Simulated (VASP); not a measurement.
## Quasiparticle energies of SnSe in VASP

Aim: the quasiparticle gap of SnSe, and what it costs to get it. The cell has space group Pnma, a computed entry that need not be the common form of this compound. The start joins lattice constants measured in a paper with the fractional positions of a database entry.

Main program and level: VASP 6.6.1; PBE; plane waves and PAW (Sn_d, Se), in the first sound run; inputs show where later runs differ.

Most raw output is cut from this account.

## Step 1: The starting structure

It takes space group Pnma (No. 62, orthorhombic). The conventional cell has a = 11.501 Å, b = 4.153 Å, c = 4.446 Å, α = 90.00°, β = 90.00°, γ = 90.00°. Nearest to Sn lie 3 Se at 2.71 to 2.72 Å. Se has 3 Sn at 2.71 to 2.72 Å nearest. Farther neighbours and most contacts between anions are not listed.

Coordinates:

```cif
data_structure
_symmetry_space_group_name_H-M 'Pnma'
_symmetry_Int_Tables_number 62
_cell_length_a 11.5010
_cell_length_b 4.1530
_cell_length_c 4.4460
_cell_angle_alpha 90.000
_cell_angle_beta 90.000
_cell_angle_gamma 90.000
_cell_volume 212.36
loop_
_atom_site_label
_atom_site_type_symbol
_atom_site_symmetry_multiplicity
_atom_site_Wyckoff_symbol
_atom_site_fract_x
_atom_site_fract_y
_atom_site_fract_z
_atom_site_occupancy
Sn1 Sn 4 c 0.61879 0.75000 0.37655 1
Se1 Se 4 c 0.14855 0.25000 0.50918 1
```

## Step 2: Relaxation

The atoms are relaxed first inside the given cell, which is kept (ISIF = 2), since band edges depend on the positions.

INCAR

```
SYSTEM = SnSe
PREC = Accurate
ENCUT = 400
EDIFF = 1E-06
NELM = 100
ISMEAR = 0
SIGMA = 0.05
LREAL = .FALSE.
ALGO = Normal
GGA = PE
NBANDS = 49
LWAVE = .FALSE.
LCHARG = .FALSE.
KPAR = 4
IBRION = 2
NSW = 60
ISIF = 2
EDIFFG = -0.01
```

POSCAR

```
SnSe
1.0
   11.5010000000      0.0000000000      0.0000000000
    0.0000000000      4.1530000000      0.0000000000
    0.0000000000      0.0000000000      4.4460000000
Sn Se
4 4
Direct
    0.6187868500      0.7500000000      0.3765543000
    0.8812131500      0.2500000000      0.8765543000
    0.3812131500      0.2500000000      0.6234457000
    0.1187868500      0.7500000000      0.1234457000
    0.1485530300      0.2500000000      0.5091818000
    0.6485530300      0.2500000000      0.9908182000
    0.3514469700      0.7500000000      0.0091818000
    0.8514469700      0.7500000000      0.4908182000
```

KPOINTS

```
Automatic mesh
0
Gamma
2 5 5
0 0 0
```

The projector-augmented-wave data sets are Sn_d and Se (PBE family, release 64).

Run with:

```console
mpirun -np 8 vasp_std
```

The job ended after 94 s (8 MPI ranks of Intel Xeon Platinum 8488C (Sapphire Rapids), shared host; peak memory 1.9 GiB).

The run keeps the 8 symmetry operations of its start, so it cannot find a distortion of lower symmetry.

Relaxation path:

```csv
step,energy less that of the first step (eV),largest force (eV/Å)
1,0.0000,0.7069
2,-0.1240,0.3911
3,-0.1885,0.0615
4,-0.1885,0.0549
5,-0.1895,0.0476
6,-0.1920,0.0306
7,-0.1942,0.0268
8,-0.1942,0.0274
9,-0.1946,0.0123
10,-0.1946,0.0097
```

The atoms that moved most (Å):

```csv
atom,dx,dy,dz,length
Se8,0.056,0.000,-0.070,0.089
Se5,-0.056,0.000,0.070,0.089
Se6,-0.056,0.000,-0.070,0.089
Se7,0.056,0.000,0.070,0.089
Sn4,-0.021,0.000,-0.080,0.082
Sn2,0.021,0.000,0.080,0.082
Sn3,0.021,0.000,-0.080,0.082
Sn1,-0.021,0.000,0.080,0.082
```

The relaxed structure:

```xyz
8
Lattice="11.5010 0.0000 0.0000 0.0000 4.1530 0.0000 0.0000 0.0000 4.4460" Properties=species:S:1:pos:R:3 pbc="T T T"
Sn    7.0960    3.1147    1.7540
Sn   10.1555    1.0382    3.9770
Sn    4.4050    1.0382    2.6920
Sn    1.3455    3.1147    0.4690
Se    1.6529    1.0382    2.3339
Se    7.4034    1.0382    4.3351
Se    4.0976    3.1147    0.1109
Se    9.8481    3.1147    2.1121
```

This step gave:

```yaml
free_energy_toten: -32.78 eV
fermi_energy: 5.687 eV
pressure: 1.992 GPa
```

At PBE, with these data sets, the largest force is down to 0.0097 eV/Å.

## Step 3: Ground state

This step: PBE; plane waves and PAW (Sn_d_GW, Se_GW) (VASP 6.6.1).

The orbitals come from a self-consistent PBE run with a tight EDIFF and a narrow smearing. KPOINTS_OPT adds the bands along a path, which shows whether the mesh holds the band edges.

INCAR

```
SYSTEM = SnSe
PREC = Accurate
ENCUT = 300
EDIFF = 1E-08
NELM = 100
ISMEAR = 0
SIGMA = 0.01
LREAL = .FALSE.
ALGO = Normal
GGA = PE
NBANDS = 49
LORBIT = 11
LWAVE = .TRUE.
LCHARG = .FALSE.
KPAR = 2
```

POSCAR

```
SnSe
1.0
   11.5010000000      0.0000000000      0.0000000000
    0.0000000000      4.1530000000      0.0000000000
    0.0000000000      0.0000000000      4.4460000000
Sn Se
4 4
Direct
    0.6169867850      0.7500000000      0.3945152292
    0.8830132150      0.2500000000      0.8945152292
    0.3830132150      0.2500000000      0.6054847708
    0.1169867850      0.7500000000      0.1054847708
    0.1437199998      0.2500000000      0.5249365117
    0.6437199998      0.2500000000      0.9750634883
    0.3562800002      0.7500000000      0.0249365117
    0.8562800002      0.7500000000      0.4750634883
```

KPOINTS

```
Automatic mesh
0
Gamma
1 4 4
0 0 0
```

KPOINTS_OPT

```
Line mode
8
Line-mode
Reciprocal
  0.00000000   0.00000000   0.00000000 GAMMA
  0.00000000   0.50000000   0.00000000 X

  0.00000000   0.50000000   0.00000000 X
  0.00000000   0.50000000   0.50000000 S

  0.00000000   0.50000000   0.50000000 S
  0.00000000   0.00000000   0.50000000 Y

  0.00000000   0.00000000   0.50000000 Y
  0.00000000   0.00000000   0.00000000 GAMMA

  0.00000000   0.00000000   0.00000000 GAMMA
  0.50000000   0.00000000   0.00000000 Z

  0.50000000   0.00000000   0.00000000 Z
  0.50000000   0.50000000   0.00000000 U

  0.50000000   0.50000000   0.00000000 U
  0.50000000   0.50000000   0.50000000 R

  0.50000000   0.50000000   0.50000000 R
  0.50000000   0.00000000   0.50000000 T

  0.50000000   0.00000000   0.50000000 T
  0.50000000   0.00000000   0.00000000 Z

  0.00000000   0.00000000   0.50000000 Y
  0.50000000   0.00000000   0.50000000 T

  0.50000000   0.50000000   0.00000000 U
  0.00000000   0.50000000   0.00000000 X

  0.00000000   0.50000000   0.50000000 S
  0.50000000   0.50000000   0.50000000 R
```

The projector-augmented-wave data sets are Sn_d_GW and Se_GW (PBE family, release 64).

Run with:

```console
mpirun -np 8 vasp_std
```

Run time: 92 s. Hardware: 8 MPI ranks; peak memory 1.4 GiB; 10 min of CPU time.

Numbers from this step:

* free energy (TOTEN): -32.28 eV
* Fermi energy: 4.149 eV
* pressure: 1.963 GPa
* least gap on mesh and path: 0.5272 eV
* least direct gap on mesh and path: 0.8099 eV

The highest empty bands on the path are converged less tightly, to about 0.1 eV. The electronic bands at the labelled points (eV, zero at the valence-band top; v1 is the highest filled band, c1 the lowest empty one):

```csv
point,v4,v3,v2,v1,c1,c2,c3,c4
Γ,-1.57,-1.23,-0.72,-0.54,0.60,2.84,3.06,3.07
0.43 of the way,-1.57,-0.78,-0.70,-0.54,0.94,1.32,2.51,2.71
X,-0.99,-0.99,-0.81,-0.81,0.94,0.94,1.30,1.30
0.43 of the way,-1.79,-1.79,-0.83,-0.83,1.02,1.02,2.53,2.53
S,-2.37,-2.37,-1.43,-1.43,2.55,2.55,3.00,3.00
0.43 of the way,-1.78,-1.78,-1.04,-1.04,1.55,1.55,3.38,3.38
Y,-0.82,-0.82,-0.24,-0.24,1.22,1.22,1.56,1.56
0.43 of the way,-1.25,-0.87,-0.61,-0.13,1.07,1.08,1.92,1.93
Γ,-1.57,-1.23,-0.72,-0.54,0.60,2.84,3.06,3.07
0.57 of the way,-1.91,-1.67,-0.64,-0.53,1.56,2.66,2.78,3.16
Z,-1.85,-1.85,-0.56,-0.56,2.55,2.55,2.69,2.69
0.43 of the way,-1.64,-1.64,-0.51,-0.51,1.85,1.85,2.62,2.62
U,-1.04,-1.04,-1.04,-1.04,1.37,1.37,1.37,1.37
0.43 of the way,-1.48,-1.48,-1.48,-1.48,2.10,2.10,2.10,2.10
R,-1.57,-1.57,-1.57,-1.57,2.40,2.40,2.40,2.40
0.43 of the way,-1.84,-1.84,-1.33,-1.33,2.24,2.24,3.21,3.21
T,-0.47,-0.47,-0.23,-0.23,1.17,1.17,1.62,1.62
0.57 of the way,-1.40,-1.40,-0.68,-0.68,2.07,2.07,2.71,2.71
Z,-1.85,-1.85,-0.56,-0.56,2.55,2.55,2.69,2.69
jump to Y,-0.82,-0.82,-0.24,-0.24,1.22,1.22,1.56,1.56
0.43 of the way,-0.63,-0.63,-0.22,-0.22,1.14,1.14,1.58,1.58
T,-0.47,-0.47,-0.23,-0.23,1.17,1.17,1.62,1.62
jump to U,-1.04,-1.04,-1.04,-1.04,1.37,1.37,1.37,1.37
0.43 of the way,-1.09,-1.09,-0.91,-0.91,1.12,1.12,1.45,1.45
X,-0.99,-0.99,-0.81,-0.81,0.94,0.94,1.30,1.30
jump to S,-2.37,-2.37,-1.43,-1.43,2.55,2.55,3.00,3.00
```

Of the projections kept (Sn, Se), the largest for each band there; the rest of the weight can lie on other orbitals:

```csv
point,v4,v3,v2,v1,c1,c2,c3,c4
Γ,Se 0.82,Se 0.55,Se 0.73,Se 0.70,Sn 0.87,Sn 0.68,Sn 0.60,Sn 0.62
X,Se 0.55,Se 0.55,Sn 0.51,Sn 0.51,Sn 0.69,Sn 0.69,Sn 0.63,Sn 0.63
S,Se 0.57,Se 0.57,Se 0.67,Se 0.67,Sn 0.66,Sn 0.66,Sn 0.50,Sn 0.50
Y,Sn 0.52,Sn 0.52,Sn 0.54,Sn 0.54,Sn 0.71,Sn 0.71,Sn 0.84,Sn 0.84
Γ,Se 0.82,Se 0.55,Se 0.73,Se 0.70,Sn 0.87,Sn 0.68,Sn 0.60,Sn 0.62
Z,Se 0.80,Se 0.80,Se 0.74,Se 0.74,Sn 0.63,Sn 0.63,Sn 0.74,Sn 0.74
```

The cell has a gap of 0.527 eV on mesh and path. Spin-orbit coupling is left out, which can shift or reorder these edges. Forces of up to 0.16 eV/Å remain in these settings.

## Step 4: Empty bands

ALGO = Exact makes the empty bands from the converged ground state in one step. LOPTICS writes the k-derivatives of the orbitals (WAVEDER), which give the long-wavelength limit of the screening.

INCAR

```
SYSTEM = SnSe
PREC = Accurate
ENCUT = 300
ISMEAR = 0
SIGMA = 0.01
LREAL = .FALSE.
GGA = PE
NBANDS = 352
ALGO = Exact
NELM = 1
LWAVE = .TRUE.
LCHARG = .FALSE.
LOPTICS = .TRUE.
NEDOS = 1000
CSHIFT = 0.1
```

POSCAR is that of step 3.

KPOINTS is that of step 3.

Run with:

```console
mpirun -np 8 vasp_std
```

Elapsed: 57 s, on 8 MPI ranks; peak memory 2.7 GiB.

The gap is read on the k-mesh alone, so it is an upper bound where the band edges lie off the mesh.

A gap read on the k-mesh alone can miss the band edges.

This step gave:

| Property | Result |
| --- | --- |
| gap on the k-mesh | 0.8450 eV |
| least direct gap on the k-mesh | 1.140 eV |

WAVECAR now holds 352 bands for 80 electrons. Its independent-particle dielectric tensor has xx, yy, zz = 47.2, 19.1, 17.2 on this mesh, which isn't tested for convergence in mesh or bands and lacks local fields. A value this large is set by the few k points at the smallest gap, and it enters the screening of any GW step.

## Step 5: G0W0, ENCUTGW 80, bands in the sums 352

This step: G0W0 on PBE; plane waves and PAW (Sn_d_GW, Se_GW) (VASP 6.6.1).

One pass of GW corrects the levels to first order, with G and W from the starting orbitals.

INCAR

```
SYSTEM = SnSe
PREC = Accurate
ENCUT = 300
ISMEAR = 0
SIGMA = 0.01
LREAL = .FALSE.
GGA = PE
NBANDS = 352
ALGO = EVGW0
NELMGW = 1
ENCUTGW = 80
NOMEGA = 48
PRECFOCK = Fast
NBANDSGW = 48
LWAVE = .FALSE.
LCHARG = .FALSE.
```

POSCAR is that of step 4.

KPOINTS is that of step 4.

Run with:

```console
mpirun -np 8 vasp_std
```

Run time: 4 min. Hardware: 8 MPI ranks; peak memory 2.5 GiB; 27 min of CPU time.

Numbers from this step:

```
quasiparticle gap on the mesh                 : 1.030 eV
smallest direct quasiparticle gap on the mesh : 1.415 eV
gap of the starting orbitals on the mesh      : 0.8450 eV
```

GW takes the gap from 0.845 to 1.030 eV. The mesh misses a band edge: at the starting level the path gave a gap 0.32 eV smaller. Spin-orbit coupling is left out. The value holds for 352 bands, ENCUTGW = 80 eV and this mesh, and isn't shown to be converged in them.

## Step 6: Empty bands

This step: PBE; plane waves and PAW (Sn_d_GW, Se_GW) (VASP 6.6.1).

The empty bands are made again, for the run that follows.

INCAR

```
SYSTEM = SnSe
PREC = Accurate
ENCUT = 300
ISMEAR = 0
SIGMA = 0.01
LREAL = .FALSE.
GGA = PE
NBANDS = 560
ALGO = Exact
NELM = 1
LWAVE = .TRUE.
LCHARG = .FALSE.
LOPTICS = .TRUE.
NEDOS = 1000
CSHIFT = 0.1
```

POSCAR is that of step 5.

KPOINTS is that of step 5.

Run with:

```console
mpirun -np 8 vasp_std
```

Wall time 64 s (8 MPI ranks); peak memory 2.7 GiB; 6.9 min of CPU time.

WAVECAR now holds 560 bands for 80 electrons.

## Step 7: G0W0, ENCUTGW 110, bands in the sums 560

This step: G0W0 on PBE; plane waves and PAW (Sn_d_GW, Se_GW) (VASP 6.6.1).

ENCUTGW rises to 110 eV and the bands with it, to about the number of plane waves under that cutoff.

INCAR

```
SYSTEM = SnSe
PREC = Accurate
ENCUT = 300
ISMEAR = 0
SIGMA = 0.01
LREAL = .FALSE.
GGA = PE
NBANDS = 560
ALGO = EVGW0
NELMGW = 1
ENCUTGW = 110
NOMEGA = 48
PRECFOCK = Fast
NBANDSGW = 48
LWAVE = .FALSE.
LCHARG = .FALSE.
```

POSCAR is that of step 6.

KPOINTS is that of step 6.

Run with:

```console
mpirun -np 8 vasp_std
```

Elapsed: 8 min, on 8 MPI ranks; peak memory 4.1 GiB.

The gap is now 1.071 eV, +42 meV against the GW run before. The mesh misses a band edge: at the starting level the path gave a gap 0.32 eV smaller. Spin-orbit coupling is left out.

## Step 8: Empty bands

This step: PBE; plane waves and PAW (Sn_d_GW, Se_GW) (VASP 6.6.1).

INCAR

```
SYSTEM = SnSe
PREC = Accurate
ENCUT = 300
ISMEAR = 0
SIGMA = 0.01
LREAL = .FALSE.
GGA = PE
NBANDS = 800
ALGO = Exact
NELM = 1
LWAVE = .TRUE.
LCHARG = .FALSE.
LOPTICS = .TRUE.
NEDOS = 1000
CSHIFT = 0.1
```

POSCAR is that of step 7.

KPOINTS is that of step 7.

Run with:

```console
mpirun -np 8 vasp_std
```

Elapsed: 60 s, on 8 MPI ranks; peak memory 2.8 GiB; 6.5 min of CPU time.

WAVECAR now holds 800 bands for 80 electrons.

## Step 9: G0W0, ENCUTGW 140, bands in the sums 800

This step: G0W0 on PBE; plane waves and PAW (Sn_d_GW, Se_GW) (VASP 6.6.1).

ENCUTGW rises to 140 eV and the bands with it, to about the number of plane waves under that cutoff.

INCAR

```
SYSTEM = SnSe
PREC = Accurate
ENCUT = 300
ISMEAR = 0
SIGMA = 0.01
LREAL = .FALSE.
GGA = PE
NBANDS = 800
ALGO = EVGW0
NELMGW = 1
ENCUTGW = 140
NOMEGA = 48
PRECFOCK = Fast
NBANDSGW = 48
LWAVE = .FALSE.
LCHARG = .FALSE.
```

POSCAR is that of step 8.

KPOINTS is that of step 8.

Run with:

```console
mpirun -np 8 vasp_std
```

Wall time 15 min (8 MPI ranks); peak memory 6.7 GiB.

The gap is now 1.100 eV, +28 meV against the GW run before. The mesh misses a band edge: at the starting level the path gave a gap 0.32 eV smaller. Spin-orbit coupling is left out.

## Step 10: Summary

This step: GW series: G0W0 on PBE; plane waves and PAW (VASP 6.6.1).

Derived from the runs above.

This step gave:

```yaml
gap_extrapolated_to_a_complete_basis: 1.150 eV
direct_gap_extrapolated_to_a_complete_basis: 1.553 eV
```

Cost is wall time times ranks on a shared host, with the step that makes the empty bands. GW runs:

```csv
level,bands,ENCUTGW (eV),NOMEGA,k mesh,starting gap (eV),quasiparticle gap (eV),direct gap (eV),cost (core minutes)
G0W0,352,80,48,1x4x4,0.845,1.03,1.415,39.48
G0W0,560,110,48,1x4x4,0.845,1.071,1.457,72.55
G0W0,800,140,48,1x4x4,0.845,1.1,1.497,131
```

## Step 11: Outcome

| Item | Value |
| --- | --- |
| G0W0 on PBE, 800 bands, ENCUTGW 140 eV, NOMEGA 48, mesh 1×4×4 | 0.845 → 1.100 eV |
| G0W0 on PBE, 352 bands, ENCUTGW 80 eV, NOMEGA 48, mesh 1×4×4 | 0.845 → 1.030 eV |
| gap at a complete basis (linear in ENCUTGW^-3/2) | 1.15 eV |

In words: G0W0 gives a quasiparticle gap of 1.100 eV on the mesh, 0.25 eV over the PBE gap on the same mesh. On mesh and path the starting valence top lies at (0, 0, 0.357) and the conduction bottom at (0, 0.357, 0), so the starting gap is indirect. The GW mesh misses an edge: at the starting level the gap along the path is 0.32 eV smaller, and with that offset the quasiparticle gap would be about 0.78 eV. The steps of the series move the gap by +41, +28 meV; the last costs 1.8 times the one before. The last step lies within a tolerance of 30 meV, picked for this account, and the last two together move the gap by +70 meV. Extrapolated from the last three points to a complete basis, the gap is 1.15 eV, +50 meV from the dearest run. The extrapolation removes the error of the response basis alone, at this mesh, ENCUT and data set. The orbitals give an independent-particle dielectric component as large as 47 on this mesh, where the few k points at the small direct gap weigh too much; the screening isn't converged. In Sn_d_GW the d shell is in the valence without all the semicore s and p states of the same shell; those stay frozen in the core, and how far that moves the GW gap wasn't tested here. Spin-orbit coupling is left out; with Sn and Se in the cell it can split or shift band edges, by an amount that depends on which atoms form them and isn't tested here. The atoms were relaxed with other settings, and carry forces of up to 0.16 eV/Å in the first static run, at PBE. Not tabulated here, as repeats of values shown or as unfit to read for their mesh, reference level or band range: gaps (empty bands, relaxation); eps2 curves (empty bands); eps1 curves and static values (empty bands).

[Lines on the potential files, build, host, timing and source positions are cut from VASP's logs without a mark.]

[Logs are printed without paths, hosts, clocks, repeated set-up lines and the standing remarks that a program may print on its own settings, such as how far it seeks lower states.]

[Hosts, paths, dates, database ids (printed as entryN), source tags and the programs' standing remarks are cut or masked in the printed files.]

[Pressures printed for these runs are not shown converged in the cutoff: they can be off by several GPa and have the wrong sign.]

[In band tables of VASP the shares of atoms and orbitals are scaled to a sum of 1 inside the atoms' spheres.]
